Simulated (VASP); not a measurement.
# CrCuO2: structure and properties in VASP, part 12 of 12

How well does PBEsol + U reproduce what experiment finds for CrCuO2? The cell is relaxed first, and properties follow on it. The start is a cell from a database of measured crystal structures.

VASP 6.6.1, plane waves and PAW; the level of theory is named at each step.

Still holding for the runs below: The magnetic order comes from the search above, where another run lay slightly lower; longer or canted patterns were not tried.

So far, gap on the k-mesh (eV): step 2 (magnetic order: ferromagnetic) 1.95; step 8 (relaxing cell and atoms (PBEsol + U)) 1.98; step 9 (second relaxation) 1.88; step 12 (total and projected DOS (PBEsol + U)) 1.90; step 13 (optical spectrum (PBEsol + U)) 1.84. The relaxed cell has a = 3.016, c = 16.953 Å (conventional setting).

### Step 14. Zone-centre phonons (PBEsol + U)

Level of this step: PBEsol, DFT+U (Cr d 5 eV, Cu d 3 eV), spin-polarised from a ferromagnetic start; plane waves and PAW (Cr_pv, Cu, O) (VASP).

Zone-centre modes test whether the atoms sit at a minimum within this cell. IBRION = 6 takes the force constants from differences of forces between displaced cells, so the forces must be tight.

INCAR

```
SYSTEM = CrCuO2
PREC = Accurate
ENCUT = 520
EDIFF = 1E-08
NELM = 100
ISMEAR = 0
SIGMA = 0.05
LREAL = .FALSE.
ALGO = Normal
GGA = PS
NBANDS = 27
ISPIN = 2
MAGMOM = 3.013 0.003 -0.053 -0.053
LDAU = .TRUE.
LDAUTYPE = 2
LDAUL = 2 2 -1
LDAUU = 5 3 0
LDAUJ = 0 0 0
LDAUPRINT = 1
LASPH = .TRUE.
LMAXMIX = 4
LORBIT = 11
LWAVE = .FALSE.
LCHARG = .FALSE.
KPAR = 8
IBRION = 6
NFREE = 2
POTIM = 0.015
ISIF = 2
NSW = 1
```

POSCAR

```
CrCuO2
1.0
    1.5080271680      2.6119796741      0.0000000000
   -1.5080271680      2.6119796741      0.0000000000
    0.0000000000     -1.7413197827      5.6511604282
Cr Cu O
1 1 2
Direct
    0.5000000000      0.5000000000      0.5000000000
    0.0000000000      0.0000000000      0.0000000000
    0.1075055642      0.1075055642      0.3225166926
    0.8924944358      0.8924944358      0.6774833074
```

KPOINTS

```
Automatic mesh
0
Gamma
7 7 7
0 0 0
```

PAW data sets: Cr_pv, Cu and O (PBE family, release 64).

Command:

```
$ mpirun -np 8 vasp_std
```

Log:

```text
[... set-up lines as in an earlier step ...]
 entering main loop
       N       E                     dE             d eps       ncg     rms          rms(c)
DAV:   1     0.358229128492E+03    0.35823E+03   -0.18303E+04  5104   0.175E+03
DAV:   2     0.495461497667E+01   -0.35327E+03   -0.32844E+03  4931   0.420E+02
DAV:   3    -0.290766918633E+02   -0.34031E+02   -0.32998E+02  5580   0.141E+02
DAV:   4    -0.300705154298E+02   -0.99382E+00   -0.98962E+00  5716   0.246E+01
DAV:   5    -0.301087706528E+02   -0.38255E-01   -0.38043E-01  6727   0.478E+00    0.221E+01
DAV:   6    -0.269808404168E+02    0.31279E+01   -0.31488E+01  6637   0.794E+01    0.140E+01
DAV:   7    -0.268503958116E+02    0.13044E+00   -0.52753E+00  6325   0.524E+01    0.848E+00
DAV:   8    -0.269284391981E+02   -0.78043E-01   -0.73191E-01  6066   0.616E+00    0.486E+00
DAV:   9    -0.269243435126E+02    0.40957E-02   -0.91886E-02  6945   0.604E+00    0.858E-01
DAV:  10    -0.269256994233E+02   -0.13559E-02   -0.34257E-02  5942   0.210E+00    0.240E-01
DAV:  11    -0.269257771947E+02   -0.77771E-04   -0.28245E-03  6648   0.152E+00    0.182E-01
DAV:  12    -0.269258544856E+02   -0.77291E-04   -0.49961E-04  6252   0.244E-01    0.738E-02
DAV:  13    -0.269258858616E+02   -0.31376E-04   -0.52998E-05  6783   0.111E-01    0.312E-02
DAV:  14    -0.269258867190E+02   -0.85739E-06   -0.15447E-05  6421   0.550E-02    0.122E-02
DAV:  15    -0.269258870281E+02   -0.30913E-06   -0.13417E-06  5952   0.107E-02    0.341E-03
DAV:  16    -0.269258870789E+02   -0.50773E-07   -0.48347E-07  6337   0.960E-03    0.224E-03
DAV:  17    -0.269258870722E+02    0.66357E-08   -0.11442E-07  5808   0.355E-03    0.700E-04
DAV:  18    -0.269258870669E+02    0.53283E-08   -0.11699E-08  3410   0.104E-03
   1 F= -.26925887E+02 E0= -.26925887E+02  d E =-.122091E-10  mag=     3.0000
 Found     6 degrees of freedom:
 Finite differences POTIM= 0.01500 DOF=   6
 bond charge predicted
       N       E                     dE             d eps       ncg     rms          rms(c)
DAV:   1    -0.269126508906E+02    0.13236E-01   -0.73322E-01 14487   0.198E+01    0.633E-01
DAV:   2    -0.269228749367E+02   -0.10224E-01   -0.75356E-02 10977   0.210E+00    0.284E-01
DAV:   3    -0.269238124581E+02   -0.93752E-03   -0.24717E-03 12060   0.497E-01    0.114E-01
DAV:   4    -0.269238350912E+02   -0.22633E-04   -0.12155E-04 15396   0.985E-02    0.624E-02
DAV:   5    -0.269238535212E+02   -0.18430E-04   -0.94228E-06 14751   0.459E-02    0.202E-02
DAV:   6    -0.269238566420E+02   -0.31208E-05   -0.35125E-06 12105   0.176E-02    0.649E-03
DAV:   7    -0.269238567770E+02   -0.13496E-06   -0.23647E-07 14916   0.743E-03    0.184E-03
DAV:   8    -0.269238567802E+02   -0.32242E-08   -0.47818E-08 14052   0.268E-03
   2 F= -.26923857E+02 E0= -.26923857E+02  d E =-.106985E-10  mag=     3.0000
[... from here on, the cycles between the ionic steps are left out ...]
   3 F= -.26923857E+02 E0= -.26923857E+02  d E =-.107031E-10  mag=     3.0000
   4 F= -.26923138E+02 E0= -.26923138E+02  d E =-.125705E-10  mag=     3.0000
   5 F= -.26923138E+02 E0= -.26923138E+02  d E =-.125800E-10  mag=     3.0000
   6 F= -.26925566E+02 E0= -.26925566E+02  d E =-.117428E-10  mag=     3.0000
   7 F= -.26925566E+02 E0= -.26925566E+02  d E =-.117836E-10  mag=     3.0000
   8 F= -.26922816E+02 E0= -.26922816E+02  d E =-.125235E-10  mag=     3.0000
   9 F= -.26922816E+02 E0= -.26922816E+02  d E =-.125382E-10  mag=     3.0000
  10 F= -.26924624E+02 E0= -.26924624E+02  d E =-.106006E-31  mag=     3.0000
  11 F= -.26924623E+02 E0= -.26924623E+02  d E =-.743168E-11  mag=     3.0000
  12 F= -.26923049E+02 E0= -.26923049E+02  d E =-.299658E-12  mag=     3.0000
 Finite differences progress:
  Degree of freedom:   6/  6
  Displacement:        1/  2
  Total:              11/ 12
 bond charge predicted
       N       E                     dE             d eps       ncg     rms          rms(c)
DAV:   1    -0.269161388669E+02    0.69104E-02   -0.48494E+00  4752   0.128E+01    0.397E-01
DAV:   2    -0.269234366998E+02   -0.72978E-02   -0.88605E-02  5447   0.244E+00    0.305E-01
DAV:   3    -0.269231794001E+02    0.25730E-03   -0.19518E-03  5899   0.443E-01    0.187E-01
DAV:   4    -0.269230639242E+02    0.11548E-03   -0.33773E-04  6983   0.236E-01    0.922E-02
DAV:   5    -0.269230691689E+02   -0.52447E-05   -0.12291E-04  5326   0.783E-02    0.251E-02
DAV:   6    -0.269230697241E+02   -0.55521E-06   -0.11998E-05  5892   0.363E-02    0.152E-02
DAV:   7    -0.269230699113E+02   -0.18722E-06   -0.51058E-06  5887   0.232E-02    0.611E-03
DAV:   8    -0.269230698737E+02    0.37634E-07   -0.85406E-07  7304   0.153E-02    0.381E-03
DAV:   9    -0.269230699411E+02   -0.67478E-07   -0.40249E-07  6937   0.679E-03    0.200E-03
DAV:  10    -0.269230699392E+02    0.19459E-08   -0.52234E-08  5164   0.450E-03
  13 F= -.26923070E+02 E0= -.26923070E+02  d E =-.276332E-29  mag=     3.0000
 Finite differences progress:
  Degree of freedom:   6/  6
  Displacement:        2/  2
  Total:              12/ 12
```

The job ended after 6.5 min (8 MPI ranks of Intel Xeon Platinum 8488C (Sapphire Rapids), shared host; peak memory 5.4 GiB).

Parts of OUTCAR (step 14):

```text
   NELECT =      35.0000    total number of electrons

atom =   1  type =  1  l = 2

 onsite density matrix

spin component  1

  0.7158 -0.0000 -0.0000  0.3119  0.0000
 -0.0000  0.5513 -0.0000 -0.0000  0.3119
 -0.0000 -0.0000  0.9542  0.0000 -0.0000
  0.3119 -0.0000  0.0000  0.5513 -0.0000
  0.0000  0.3119 -0.0000 -0.0000  0.7158

spin component  2

  0.1088 -0.0000  0.0000 -0.0763 -0.0000
 -0.0000  0.1340  0.0000  0.0000 -0.0763
  0.0000  0.0000  0.0356 -0.0000 -0.0000
 -0.0763  0.0000 -0.0000  0.1340 -0.0000
 -0.0000 -0.0763 -0.0000 -0.0000  0.1088

 occupancies and eigenvectors

  o =  0.0356  v =  0.0000  0.0000  0.0000  0.0000  0.0000 -0.0000 -0.0000 -1.0000 -0.0000 -0.0000      0.0000  0.0000  0.0000  0.0000  0.0000  0.0000  0.0000  0.0000  0.0000  0.0000
  o =  0.0440  v =  0.0000  0.0000  0.0000  0.0000  0.0000  0.0120  0.6470 -0.0000  0.0102  0.7624      0.0000  0.0000  0.0000  0.0000  0.0000  0.0000  0.0000  0.0000  0.0000  0.0000
  o =  0.0440  v =  0.0000  0.0000  0.0000  0.0000  0.0000 -0.7624  0.0102  0.0000 -0.6470  0.0120      0.0000  0.0000  0.0000  0.0000  0.0000  0.0000  0.0000  0.0000  0.0000  0.0000
  o =  0.1988  v =  0.0000  0.0000  0.0000  0.0000  0.0000  0.0977  0.7537  0.0000 -0.1151 -0.6396      0.0000  0.0000  0.0000  0.0000  0.0000  0.0000  0.0000  0.0000  0.0000  0.0000
  o =  0.1988  v =  0.0000  0.0000  0.0000  0.0000  0.0000 -0.6396  0.1151  0.0000  0.7537 -0.0977      0.0000  0.0000  0.0000  0.0000  0.0000  0.0000  0.0000  0.0000  0.0000  0.0000
  o =  0.3110  v =  0.0341  0.7909 -0.0000 -0.0443 -0.6094  0.0000  0.0000  0.0000  0.0000  0.0000      0.0000  0.0000  0.0000  0.0000  0.0000  0.0000  0.0000  0.0000  0.0000  0.0000
  o =  0.3110  v = -0.6094  0.0443 -0.0000  0.7909 -0.0341  0.0000  0.0000  0.0000  0.0000  0.0000      0.0000  0.0000  0.0000  0.0000  0.0000  0.0000  0.0000  0.0000  0.0000  0.0000
  o =  0.9542  v =  0.0000  0.0000  1.0000  0.0000  0.0000  0.0000  0.0000  0.0000  0.0000  0.0000      0.0000  0.0000  0.0000  0.0000  0.0000  0.0000  0.0000  0.0000  0.0000  0.0000
  o =  0.9562  v = -0.0003  0.6104 -0.0000 -0.0002  0.7921  0.0000  0.0000  0.0000  0.0000  0.0000      0.0000  0.0000  0.0000  0.0000  0.0000  0.0000  0.0000  0.0000  0.0000  0.0000
  o =  0.9562  v =  0.7921  0.0002 -0.0000  0.6104  0.0003  0.0000  0.0000  0.0000  0.0000  0.0000      0.0000  0.0000  0.0000  0.0000  0.0000  0.0000  0.0000  0.0000  0.0000  0.0000

atom =   2  type =  2  l = 2

 onsite density matrix

spin component  1

  0.9463 -0.0000 -0.0000 -0.0012  0.0000
 -0.0000  0.9599  0.0000 -0.0000 -0.0012
 -0.0000  0.0000  0.8516  0.0000 -0.0000
 -0.0012 -0.0000  0.0000  0.9599 -0.0000
  0.0000 -0.0012 -0.0000 -0.0000  0.9463

spin component  2

  0.9467 -0.0000 -0.0000  0.0001  0.0000
 -0.0000  0.9659  0.0000  0.0000  0.0001
 -0.0000  0.0000  0.8514  0.0000 -0.0000
  0.0001  0.0000  0.0000  0.9659 -0.0000
  0.0000  0.0001 -0.0000 -0.0000  0.9467

 occupancies and eigenvectors

  o =  0.8514  v =  0.0000  0.0000  0.0000  0.0000  0.0000  0.0000 -0.0000  1.0000 -0.0000  0.0000      0.0000  0.0000  0.0000  0.0000  0.0000  0.0000  0.0000  0.0000  0.0000  0.0000
  o =  0.8516  v = -0.0000 -0.0000  1.0000 -0.0000  0.0000  0.0000  0.0000  0.0000  0.0000  0.0000      0.0000  0.0000  0.0000  0.0000  0.0000  0.0000  0.0000  0.0000  0.0000  0.0000
  o =  0.9462  v =  0.0038 -0.0842  0.0000  0.0003 -0.9964  0.0000  0.0000  0.0000  0.0000  0.0000      0.0000  0.0000  0.0000  0.0000  0.0000  0.0000  0.0000  0.0000  0.0000  0.0000
  o =  0.9462  v =  0.9964  0.0003 -0.0000  0.0842  0.0038  0.0000  0.0000  0.0000  0.0000  0.0000      0.0000  0.0000  0.0000  0.0000  0.0000  0.0000  0.0000  0.0000  0.0000  0.0000
  o =  0.9467  v =  0.0000  0.0000  0.0000  0.0000  0.0000  0.9991  0.0001  0.0000 -0.0030 -0.0422      0.0000  0.0000  0.0000  0.0000  0.0000  0.0000  0.0000  0.0000  0.0000  0.0000
[...]
0.000000  3.482640  3.828567     0.000001    0.578240   -0.000000

   5 f  =   13.386267 THz    84.108395 2PiTHz  446.517800 cm-1    55.361127 meV
             X         Y         Z           dx          dy          dz
      0.000000  1.741320  2.825580     0.000000    0.000000    0.000000
      0.000000  0.000000  0.000000    -0.000000   -0.000000   -0.000000
      0.000000  0.000000  1.822594    -0.707107    0.000002   -0.000000
      0.000000  3.482640  3.828567     0.707107   -0.000002    0.000000

   6 f  =   13.386267 THz    84.108395 2PiTHz  446.517800 cm-1    55.361127 meV
             X         Y         Z           dx          dy          dz
      0.000000  1.741320  2.825580     0.000000   -0.000000   -0.000000
      0.000000  0.000000  0.000000     0.000000   -0.000000    0.000000
      0.000000  0.000000  1.822594    -0.000002   -0.707107    0.000000
      0.000000  3.482640  3.828567     0.000002    0.707107   -0.000000

   7 f  =   11.259999 THz    70.748662 2PiTHz  375.593146 cm-1    46.567594 meV
             X         Y         Z           dx          dy          dz
      0.000000  1.741320  2.825580     0.000000    0.000000    0.734489
      0.000000  0.000000  0.000000    -0.000000   -0.000000   -0.678329
      0.000000  0.000000  1.822594     0.000000    0.000000    0.014066
      0.000000  3.482640  3.828567    -0.000000    0.000000    0.014066

   8 f  =    4.215375 THz    26.485981 2PiTHz  140.609768 cm-1    17.433382 meV
             X         Y         Z           dx          dy          dz
      0.000000  1.741320  2.825580     0.566304    0.000002   -0.000000
      0.000000  0.000000  0.000000    -0.751394   -0.000002   -0.000000
      0.000000  0.000000  1.822594     0.239487    0.000001    0.000000
      0.000000  3.482640  3.828567     0.239487    0.000001   -0.000000

   9 f  =    4.215375 THz    26.485981 2PiTHz  140.609768 cm-1    17.433382 meV
             X         Y         Z           dx          dy          dz
      0.000000  1.741320  2.825580    -0.000002    0.566304   -0.000000
      0.000000  0.000000  0.000000     0.000002   -0.751394    0.000000
      0.000000  0.000000  1.822594    -0.000001    0.239487   -0.000000
      0.000000  3.482640  3.828567    -0.000001    0.239487   -0.000000

  10 f/i=    0.001506 THz     0.009460 2PiTHz    0.050222 cm-1     0.006227 meV
             X         Y         Z           dx          dy          dz
      0.000000  1.741320  2.825580    -0.000000   -0.000000    0.593569
      0.000000  0.000000  0.000000    -0.000000   -0.000000    0.656367
      0.000000  0.000000  1.822594    -0.000000   -0.000000    0.329285
      0.000000  3.482640  3.828567    -0.000000   -0.000000    0.329285

  11 f/i=    0.003628 THz     0.022795 2PiTHz    0.121015 cm-1     0.015004 meV
             X         Y         Z           dx          dy          dz
      0.000000  1.741320  2.825580    -0.592832    0.022238    0.000000
      0.000000  0.000000  0.000000    -0.656415    0.024623    0.000000
      0.000000  0.000000  1.822594    -0.328834    0.012335    0.000000
      0.000000  3.482640  3.828567    -0.328834    0.012335    0.000000

  12 f/i=    0.003628 THz     0.022795 2PiTHz    0.121015 cm-1     0.015004 meV
             X         Y         Z           dx          dy          dz
      0.000000  1.741320  2.825580     0.022238    0.592832    0.000000
      0.000000  0.000000  0.000000     0.024623    0.656415    0.000000
      0.000000  0.000000  1.822594     0.012335    0.328834    0.000000
      0.000000  3.482640  3.828567     0.012335    0.328834    0.000000

 ELASTIC MODULI CONTR FROM IONIC RELAXATION (kBar)
 Direction    XX          YY          ZZ          XY          YZ          ZX
 --------------------------------------------------------------------------------
 XX        -357.3710    -17.5815    223.5369      0.0000    352.1062     -0.0000
 YY         -17.5815   -357.3710    223.5369     -0.0000   -352.1062      0.0000
 ZZ         223.5369    223.5369   -266.5339     -0.0000     -0.0000      0.0000
 XY           0.0000     -0.0000     -0.0000   -169.8948     -0.0000    352.1360
 YZ         352.1062   -352.1062     -0.0000     -0.0000   -729.7385      0.0000
 ZX          -0.0000      0.0000      0.0000    352.1360      0.0000   -729.8623
 --------------------------------------------------------------------------------

 magnetization (x)
# of ion       s       p       d       tot
------------------------------------------
    1        0.026   0.029   2.960   3.016
    2        0.011   0.004  -0.013   0.002
    3       -0.004  -0.050   0.000  -0.054
    4       -0.004  -0.050   0.000  -0.054
--------------------------------------------------
tot          0.029  -0.066   2.948   2.910

[... 8 parts as in an earlier step ...]

[... 14 further parts left out ...]
[key lines of the parts left out:]
E-fermi :   5.4613
```

The last energy, forces, stress and levels in OUTCAR belong to the last displaced cell, not to the cell of POSCAR.

Numbers from this step:

```
bands                     : 27
irreducible k-points      : 44
pressure of the cell      : 0.05932 GPa
largest force of the cell : 0.002740 eV/Å
```

Transverse limit, no LO-TO splitting. Modes at Γ, with each element's share of the kinetic energy:

```
mode  frequency (cm⁻¹)  symmetry  Cr %  Cu %  O %
   1              -0.1  acoustic    35    43   22
   2              -0.1  acoustic    35    43   22
   3              -0.1  acoustic    35    43   22
   4             140.6        Eu    32    56   11
   5             140.6        Eu    32    56   11
   6             375.6       A2u    54    46    0
   7             446.5        Eg     0     0  100
   8             446.5        Eg     0     0  100
   9             518.9        Eu    33     0   67
  10             518.9        Eu    33     0   67
  11             690.7       A2u    11    11   78
  12             693.5       A1g     0     0  100
```

Displacements in mode 4 (140.6 cm⁻¹), the largest set to 1:
```
Cr1  0.00  0.83  0.00
Cu2  0.00 -1.00  0.00
O3   0.00  0.64  0.00
O4   0.00  0.64  0.00
```

Displacements in mode 12 (693.5 cm⁻¹), the largest set to 1:
```
Cr1  0.00  0.00  0.00
Cu2  0.00  0.00  0.00
O3   0.00  0.00 -1.00
O4   0.00  0.00  1.00
```

The three acoustic modes lie within 0.1 cm⁻¹ of zero, and all others are real. By the characters of their eigenvectors the optical modes sort into (cm⁻¹) Raman active: Eg 447, A1g 693; infrared active: Eu 141, A2u 376, Eu 519, A2u 691. With a centre of inversion no mode is active in both.

### Step 15. Outcome

```
relaxed volume                                             : 11.13 Å³/atom
relaxed conventional cell a, b, c                          : 3.016, 3.016, 16.953 Å; angles 90.0, 90.0, 120.0°
space group after relaxing, within 0.02 Å                  : R-3m (No. 166)
moment of the cell (11×11×11 mesh)                         : 3 μB
largest site moment (11×11×11 mesh)                        : 3.01 μB on Cr1
band gap                                                   : 1.86 eV, indirect (least direct gap of that run 2.51 eV)
gap among the points of the DOS mesh alone, an upper bound : 1.90 eV
strongest peak of ε2, mean over directions                 : 3.95 eV
ε1 at zero frequency, no local fields, mean                : 6.62
highest zone-centre mode                                   : 693 cm⁻¹
```

In words: With PBEsol + U, CrCuO2 relaxes to 11.13 Å³/atom in space group R-3m, has an indirect gap of 1.86 eV and keeps moments of up to 3.01 μB (11×11×11 mesh). Against the listed cell the volume lies +2.0 % (a +1.4 %, c -0.9 %). Of 5 collinear starts at PBEsol + U, several lie within a few meV an atom, and the runs go on in a ferromagnetic state that is not the lowest; experiment finds antiferromagnetic order below 24.2 K (arxiv:1109.1747). Bands along the symmetry lines (PBEsol + U), spin up: On this path the gap is indirect, 2.02 eV, with the valence top at B1 and the conduction bottom between P1 and Z. The least direct gap is 2.63 eV. Bands along the symmetry lines (PBEsol + U), spin down: On this path the gap is indirect, 2.67 eV, with the valence top at L and the conduction bottom at Γ. The least direct gap is 2.85 eV. Zone-centre phonons (PBEsol + U): The highest mode in this list at Γ, 693.5 cm⁻¹, is mostly motion of O (100 % of the kinetic energy). Semilocal functionals usually underestimate gaps. Only a few collinear orders were tried, on the cell as listed. The runs after the search are ferromagnetic, while the crystal orders antiferromagnetically, so what depends on the order belongs to another state. Modes at Γ alone can't show that the crystal is stable at other wave vectors, and the LO-TO splitting is not included. No search among competing phases was made, and a listed structure need not be the one stable at ambient conditions. All values are for a static lattice at zero temperature.

Calculation against experiment:

| quantity | measured | PBEsol, DFT+U |
| --- | --- | --- |
| lattice constant a (Å) | 2.976 | 3.016 (+1.3 %) |
| lattice constant c (Å) | 17.11 | 16.953 (-0.9 %) |

Measured values from arxiv:1109.1747 (2011).

How well it matches: The lattice constant a is off by +1.3 %. The lattice constant c is off by -0.9 %. The sample is antiferromagnetic and the order used is not, so the match is not graded. For lattice constants the calculation has a static lattice, without zero-point motion or thermal expansion (measured at up to 300 K).

[Lines on the potential files, build, host, timing and source positions are cut from VASP's logs without a mark.]

[Logs are printed without paths, hosts, clocks, repeated set-up lines and the standing remarks that a program may print on its own settings, such as how far it seeks lower states.]

[Hosts, paths, dates, database ids (printed as entryN), source tags and the programs' standing remarks are cut or masked in the printed files.]

[A measured line is paired with the nearest computed mode of its activity, which favours agreement.]

[In band tables of VASP the shares of atoms and orbitals are scaled to a sum of 1 inside the atoms' spheres.]
